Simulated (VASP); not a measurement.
# GaNi (Pm-3m) in VASP: single point with r2SCAN

Aim: the single point of GaNi with r2SCAN.

Program: VASP 6.6.1. These are calculated values, not measurements. Logs are shortened: lines on timing, memory, paths and dates and some standing lists are left out, and cuts for length are marked.

### Step 1. The cell of the first run

It takes space group Pm-3m (No. 221, cubic). Conventional cell: a = 2.886 Å, b = 2.886 Å, c = 2.886 Å, α = 90.00°, β = 90.00°, γ = 90.00°. Ga (site symmetry m-3m) has 8 Ni at 2.50 Å and 6 Ga at 2.89 Å within 3.3 Å. Ni (site symmetry m-3m) has 8 Ga at 2.50 Å and 6 Ni at 2.89 Å within 3.3 Å.

### Step 2. Single point, r2SCAN, collinear spin, ferromagnetic start

Input file POSCAR:

```
GaNi
1.0
    2.8860000000      0.0000000000      0.0000000000
    0.0000000000      2.8860000000      0.0000000000
    0.0000000000      0.0000000000      2.8860000000
Ga Ni
1 1
Direct
    0.0000000000      0.0000000000      0.0000000000
    0.5000000000      0.5000000000      0.5000000000
```

Input file INCAR.step1:

```
SYSTEM = GaNi
PREC = Accurate ; ENCUT = 520
ISMEAR = -1 ; SIGMA = 0.05
LREAL = .FALSE. ; LASPH = .TRUE.
NELM = 150 ; ISPIN = 2
MAGMOM = 0 0.6 ; NUPDOWN = 0.6
LMAXMIX = 4 ; NBANDS = 22
GGA = PE ; ALGO = Normal
EDIFF = 1E-4 ; LWAVE = .TRUE.
LCHARG = .FALSE.
```

Input file INCAR.step2:

```
SYSTEM = GaNi
PREC = Accurate ; ENCUT = 520
EDIFF = 1E-6 ; ISMEAR = -1
SIGMA = 0.05 ; LREAL = .FALSE.
LASPH = .TRUE. ; NELM = 150
ALGO = Normal ; ISIF = 2
LWAVE = .FALSE. ; LCHARG = .TRUE.
ISPIN = 2 ; MAGMOM = 0 0.6
LORBIT = 11 ; NUPDOWN = 0.6
LMAXMIX = 4 ; METAGGA = R2SCAN
LMIXTAU = .TRUE. ; LELF = .TRUE.
LVHAR = .TRUE. ; NBANDS = 22
ISTART = 1
```

Input file KPOINTS:

```
regular mesh
0
G
  11 11 11
  0 0 0
```

Potentials or basis: VASP PAW PBE potentials, release 64 (Ga_d, Ni).

Command:

```bash
$ cat potpaw_PBE.64/Ga_d/POTCAR potpaw_PBE.64/Ni/POTCAR > POTCAR
$ cp INCAR.step1 INCAR
$ mpirun -np 1 vasp_std > vasp.out
$ cp INCAR.step2 INCAR
$ mpirun -np 1 vasp_std > vasp.out
```

OUTCAR:

```text
SYSTEM = GaNi
   PREC = Accurate
   ENCUT = 520
   EDIFF = 1E-6
   ISMEAR = -1
   LREAL = .FALSE.
   LASPH = .TRUE.
   NELM = 150
   ISIF = 2
   ISPIN = 2
   LORBIT = 11
   NUPDOWN = 0.6
   METAGGA = R2SCAN
   ISTART = 1

 ion  position               nearest neighbor table
   1  0.000  0.000  0.000-   2 2.50   2 2.50   2 2.50   2 2.50   2 2.50   2 2.50   2 2.50   2 2.50

   2  0.500  0.500  0.500-   1 2.50   1 2.50   1 2.50   1 2.50   1 2.50   1 2.50   1 2.50   1 2.50

  LATTYP: Found a simple cubic cell.
 ALAT       =     2.8860000000

  Lattice vectors:

 A1 = (   2.8860000000,   0.0000000000,   0.0000000000)
 A2 = (   0.0000000000,   2.8860000000,   0.0000000000)
 A3 = (   0.0000000000,   0.0000000000,   2.8860000000)

Analysis of symmetry for initial positions (statically):
=====================================================================
 Subroutine PRICEL returns:
 Original cell was already a primitive cell.

 Routine SETGRP: Setting up the symmetry group for a
 simple cubic supercell.

 Subroutine GETGRP returns: Found 48 space group operations
 (whereof 48 operations were pure point group operations)
 out of a pool of 48 trial point group operations.

The static configuration has the point symmetry O_h .

Analysis of symmetry for dynamics (positions and initial velocities):
=====================================================================
 Subroutine PRICEL returns:
 Original cell was already a primitive cell.

 Routine SETGRP: Setting up the symmetry group for a
 simple cubic supercell.

 Subroutine GETGRP returns: Found 48 space group operations
 (whereof 48 operations were pure point group operations)
 out of a pool of 48 trial point group operations.

The dynamic configuration has the point symmetry O_h .

Analysis of structural, dynamic, and magnetic symmetry:
=====================================================================
 Subroutine PRICEL returns:
 Original cell was already a primitive cell.

 Routine SETGRP: Setting up the symmetry group for a
 simple cubic supercell.

 Subroutine GETGRP returns: Found 48 space group operations
 (whereof 48 operations were pure point group operations)
 out of a pool of 48 trial point group operations.

The overall configuration has the point symmetry O_h .

 Subroutine INISYM returns: Found 48 space group operations
 (whereof 48 operations are pure point group operations),
 and found     1 'primitive' translations

----------------------------------------------------------------------------------------

                                     Primitive cell

  volume of cell :      24.0375

  direct lattice vectors                    reciprocal lattice vectors
     2.886000000  0.000000000  0.000000000     0.346500347  0.000000000  0.000000000
     0.000000000  2.886000000  0.000000000     0.000000000  0.346500347  0.000000000
     0.000000000  0.000000000  2.886000000     0.000000000  0.000000000  0.346500347

  length of vectors
     2.886000000  2.886000000  2.886000000     0.346500347  0.346500347  0.346500347

  position of ions in fractional coordinates (direct lattice)
     0.000000000  0.000000000  0.000000000
     0.500000000  0.500000000  0.500000000

  ion indices of the primitive-cell ions
   primitive index   ion index
                 1           1
                 2           2

----------------------------------------------------------------------------------------

 KPOINTS: regular mesh

Automatic generation of k-mesh.
 Grid dimensions read from file:
 generate k-points for:   11   11   11

 Generating k-lattice:

  Cartesian coordinates                     Fractional coordinates (reciprocal lattice)
     0.031500032  0.000000000  0.000000000     0.090909091  0.000000000  0.000000000
     0.000000000  0.031500032  0.000000000     0.000000000  0.090909091  0.000000000
     0.000000000  0.000000000  0.031500032     0.000000000  0.000000000  0.090909091

  Length of vectors
     0.031500032  0.031500032  0.031500032

  Shift w.r.t. Gamma in fractional coordinates (k-lattice)
     0.000000000  0.000000000  0.000000000

 Subroutine IBZKPT returns following result:
 ===========================================

 Found     56 irreducible k-points:

 Following reciprocal coordinates:
            Coordinates               Weight
  0.000000  0.000000  0.000000      1.000000
  0.090909  0.000000  0.000000      6.000000
  0.181818  0.000000  0.000000      6.000000
  0.272727  0.000000  0.000000      6.000000
  0.363636  0.000000  0.000000      6.000000
  0.454545  0.000000  0.000000      6.000000
[... 16 lines left out ...]
  0.181818  0.090909  0.090909     24.000000
  0.272727  0.090909  0.090909     24.000000
 [... further k-points ...]
   k-points           NKPTS =     56   k-points in BZ     NKDIM =     56   number of bands    NBANDS=     22
   number of dos      NEDOS =    301   number of ions     NIONS =      2
   total plane-waves  NPLWV =  13824
   dimension x,y,z NGX =    24 NGY =   24 NGZ =   24
   dimension x,y,z NGXF=    48 NGYF=   48 NGZF=   48
   ions per type =               1   1
   NGX,Y,Z   is equivalent  to a cutoff of  13.83, 13.83, 13.83 a.u.
   NGXF,Y,Z  is equivalent  to a cutoff of  27.65, 27.65, 27.65 a.u.
 SYSTEM =  GaNi
   PREC   = accura    normal or accurate (medium, high low for compatibility)
   ISTART =      1    job   : 0-new  1-cont  2-samecut
   ICHARG =      0    charge: 1-file 2-atom 10-const
   ISPIN  =      2    spin polarized calculation?
   LNONCOLLINEAR =      F non collinear calculations
   LSORBIT =      F    spin-orbit coupling
   LASPH  =      T    aspherical Exc in radial PAW
   ENCUT  =  520.0 eV  38.22 Ry    6.18 a.u.   5.37  5.37  5.37*2*pi/ulx,y,z
   NELM   =    150;   NELMIN=  2; NELMDL=  0     # of ELM steps
   EDIFF  = 0.1E-05   stopping-criterion for ELM
   LREAL  =      F    real-space projection
   EDIFFG = 0.1E-04   stopping-criterion for IOM
   NSW    =      0    number of steps for IOM
   IBRION =     -1    ionic relax: 0-MD 1-quasi-New 2-CG
   NFREE  =      0    steps in history (QN), initial steepest desc. (CG)
   ISIF   =      2    stress and relaxation
   ISYM   =      2    0-nonsym 1-usesym 2-fastsym
   POTIM  = 0.5000    time-step for ionic-motion
   TEBEG  =    0.0;   TEEND  =   0.0 temperature during run
   PSTRESS=    0.0 pullay stress
   NELECT =      23.0000    total number of electrons
   NUPDOWN=       0.6000    fix difference up-down
   EMIN   =  10.00;   EMAX   =-10.00  energy-range for DOS
   EFERMI =   0.00;   METHOD = LEGACY
   ISMEAR =    -1;   SIGMA  =   0.05  broadening in eV -4-tet -1-fermi 0-gaus
   EFERMI_NEDOS =   21; number of points for ismear=-14 and -15
   IALGO  =     38    algorithm
   IMIX   =      4    mixing-type and parameters
     AMIX     =   0.40;   BMIX     =  1.00
     AMIX_MAG =   1.60;   BMIX_MAG =  1.00
  volume/ion in A,a.u.               =      12.02        81.11
  Fermi-wavevector in a.u.,A,eV,Ry     =   1.613198  3.048503 35.407925  2.602409
  Thomas-Fermi vector in A             =   2.708306
   LORBIT       =     11    0 simple, 1 ext, 2 COOP (PROOUT), +10 PAW based schemes
   METAGGA = R2SCAN    functional components
   LHFCALC =     F    Hartree Fock is set to
   AEXX    =    0.0000 exact exchange contribution
   IVDW    =     0    specifies the selected vdW correction
   LEPSILON=     F    determine dielectric tensor
   LRPA    =     F    only Hartree local field effects (RPA)
 spin polarized calculation
  energy-cutoff  :      520.00
  volume of cell :       24.04
 maximum number of plane-waves:       661
 NGX is ok and might be reduce to    24
   NGX = 11   NGY = 11   NGZ = 11

 number of electron      23.0000031 magnetization       0.6000002

 Free energy of the ion-electron system (eV)
  ---------------------------------------------------
  ext. energy  EPLUGINS =         0.00000000
  ---------------------------------------------------
  free energy    TOTEN  =       -24.00113098 eV

  energy without entropy =      -23.99138610  energy(sigma->0) =      -23.99625854

 E-fermi :   9.0865     XC(G=0): -14.4413

 val. band max:       10.0003735234   @ k =   0.4545   0.3636   0.3636
 cond. band min:       9.1356554994   @ k =   0.4545   0.4545   0.2727
 fundamental gap:     -0.8647180240
 Fermi energy:        10.0170930854

 spin component 1

 k-point     1 :       0.0000    0.0000    0.0000
  band No.  band energies     occupation
      1      -6.4421      1.00000
      2      -6.4421      1.00000
      3      -6.0844      1.00000
      4      -6.0844      1.00000
      5      -6.0844      1.00000
      6      -3.5155      1.00000
[... 14 lines left out ...]
     21      35.1126      0.00000
     22      35.1126      0.00000
[... 552 lines left out ...]
  band No.  band energies     occupation
      1      -6.3775      1.00000
      2      -6.2700      1.00000
      3      -6.1638      1.00000
      4      -6.1560      1.00000
      5      -6.0918      1.00000
      6      -1.7452      1.00000
[... 14 lines left out ...]
     21      30.4802      0.00000
     22      32.8008      0.00000

 [... further k-points ...]

 spin component 2

 k-point     1 :       0.0000    0.0000    0.0000
  band No.  band energies     occupation
      1      -6.4176      1.00000
      2      -6.4176      1.00000
      3      -6.0649      1.00000
      4      -6.0649      1.00000
      5      -6.0649      1.00000
      6      -3.3551      1.00000
[... 14 lines left out ...]
     21      35.2960      0.00000
     22      35.2960      0.00000
[... 552 lines left out ...]
  band No.  band energies     occupation
      1      -6.3543      1.00000
      2      -6.2482      1.00000
      3      -6.1428      1.00000
      4      -6.1353      1.00000
      5      -6.0723      1.00000
      6      -1.5839      1.00000
[... 14 lines left out ...]
     21      30.6373      0.00000
     22      32.9733      0.00000

 [... further k-points ...]

------------------------ aborting loop because EDIFF is reached ----------------------------------------

  FORCE on cell =-STRESS in cart. coord.  units (eV):
  Direction    XX          YY          ZZ          XY          YZ          ZX
  --------------------------------------------------------------------------------------
  -------------------------------------------------------------------------------------
  Total        0.0823628      0.0823628      0.0823628      0.0000000     -0.0000000      0.0000000
  in kB        5.4897518      5.4897518      5.4897518      0.0000000     -0.0000000      0.0000000
  external PRESSURE =       5.4897518 kB  Pullay stress =       0.0000000 kB

 VOLUME and BASIS-vectors are now :
 -----------------------------------------------------------------------------
  energy-cutoff  :      520.00
  volume of cell :       24.04
      direct lattice vectors                 reciprocal lattice vectors
     2.886000000  0.000000000  0.000000000     0.346500347  0.000000000  0.000000000
     0.000000000  2.886000000  0.000000000     0.000000000  0.346500347  0.000000000
     0.000000000  0.000000000  2.886000000     0.000000000  0.000000000  0.346500347

 POSITION                                       TOTAL-FORCE (eV/Angst)
 -----------------------------------------------------------------------------------
      0.00000      0.00000      0.00000         0.000000      0.000000      0.000000
      1.44300      1.44300      1.44300         0.000000      0.000000      0.000000
 -----------------------------------------------------------------------------------
    total drift:                                0.000000      0.000000     -0.000000

  FREE ENERGIE OF THE ION-ELECTRON SYSTEM (eV)
  ---------------------------------------------------
  free  energy   TOTEN  =       -24.0011309754 eV

  energy  without entropy=      -23.9913861015  energy(sigma->0) =      -23.99625854

 total charge

# of ion       s       p       d       tot
------------------------------------------
    1        0.814   0.876  10.043  11.733
    2        0.441   0.511   8.477   9.428
--------------------------------------------------
tot          1.255   1.387  18.519  21.161

 magnetization (x)

# of ion       s       p       d       tot
------------------------------------------
    1        0.016   0.055   0.004   0.074
    2        0.018   0.034   0.437   0.490
--------------------------------------------------
tot          0.034   0.089   0.441   0.564
```

Wall time 3.7 min (1 thread of Oxide Virtual Turin-like, shared host); peak memory 0.15 GiB.

Results:

* Free energy: -24.0011 eV
* Pressure: 0.5 GPa
* Net moment: 0.60 μB per cell
* Site moments: Ga +0.07; Ni +0.49 μB
* Valence electrons inside the program's atomic spheres: Ga 11.73; Ni 9.43

Caveat: the PAW data sets were made with another functional, which shifts forces and pressure a little; the total moment is fixed, so each spin has its own Fermi level and the state may be an excited one.
